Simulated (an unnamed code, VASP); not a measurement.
## Si18AsN23 (a cell with a defect) in VASP and in the unnamed code

```
Si N As
1.0
     7.60440    0.00000    0.00000
    -3.80220    6.58560    0.00000
     0.00000    0.00000    8.71890
Si N As
18 23 1
Direct
  0.79124 0.13928 0.08333
  0.76557 0.17239 0.41859
  0.76557 0.17239 0.74808
  0.59098 0.75999 0.25497
  0.59183 0.76228 0.58333
  0.59098 0.75999 0.91169
  0.86072 0.65196 0.08333
  0.82761 0.59318 0.41859
  0.82761 0.59318 0.74808
  0.24001 0.83099 0.25497
  0.23772 0.82955 0.58333
  0.24001 0.83099 0.91169
  0.34804 0.20876 0.08333
  0.40682 0.23443 0.41859
  0.40682 0.23443 0.74808
  0.16901 0.40902 0.25497
  0.17045 0.40817 0.58333
  0.16901 0.40902 0.91169
  0.04228 0.32443 0.08333
  0.02421 0.34352 0.41893
  0.02421 0.34352 0.74774
  0.71760 0.01912 0.25882
  0.70692 0.02551 0.58333
  0.71760 0.01912 0.90785
  0.67557 0.71785 0.08333
  0.65648 0.68069 0.41893
  0.65648 0.68069 0.74774
  0.98088 0.69848 0.25882
  0.97449 0.68142 0.58333
  0.98088 0.69848 0.90785
  0.28215 0.95772 0.08333
  0.31931 0.97579 0.41893
  0.31931 0.97579 0.74774
  0.30152 0.28240 0.25882
  0.31858 0.29308 0.58333
  0.30152 0.28240 0.90785
  0.66667 0.33333 0.42367
  0.66667 0.33333 0.74300
  0.33333 0.66667 0.24994
  0.33333 0.66667 0.58333
  0.33333 0.66667 0.91672
  0.66667 0.33333 0.08333
```

Alike in both runs: functional PBE; k mesh 3 × 3 × 2; occupations fermi-dirac, width 0.01 eV; no spin polarisation.

The unnamed code relaxed the structure, and its values are those at the end. VASP's run is a single point on that final structure, the one shown.

```csv
,VASP,unnamed code
version,VASP 6.6.1,unnamed code
potentials or method,"VASP PAW PBE potentials, release 64 (Si, N, As)","plane-wave PAW, scalar-relativistic"
plane-wave cutoff (eV),520,420
valence electrons in the cell,192,202
```

|  | VASP | unnamed code | unnamed code less VASP |
| --- | --- | --- | --- |
| gap on the k mesh at the Fermi level (eV) | 1.98 | 1.99 | +0.015 |
| pressure (GPa) | 14.3 | 14.4 | +0.18 |
| rms of the force components (eV/Å) | 0.012 | 0.003 | -0.0088 |

The two sets of potentials don't hold the same shells in valence. The unnamed code warned: «stress_scf_threshold_loose».

Cost of the runs:

- unnamed code: 252 s of wall time on 1 thread of an Arm Neoverse V2, started by `dft run input.yaml --threads 1 --pin off --max-ram 3072MiB --backend cpu --events-out ev --progress --plain --runs-dir out`.

Each run was timed once on a host shared with other jobs, which can slow it. The unnamed code's time covers its whole relaxation, of 7 steps. The unnamed code was a development build.
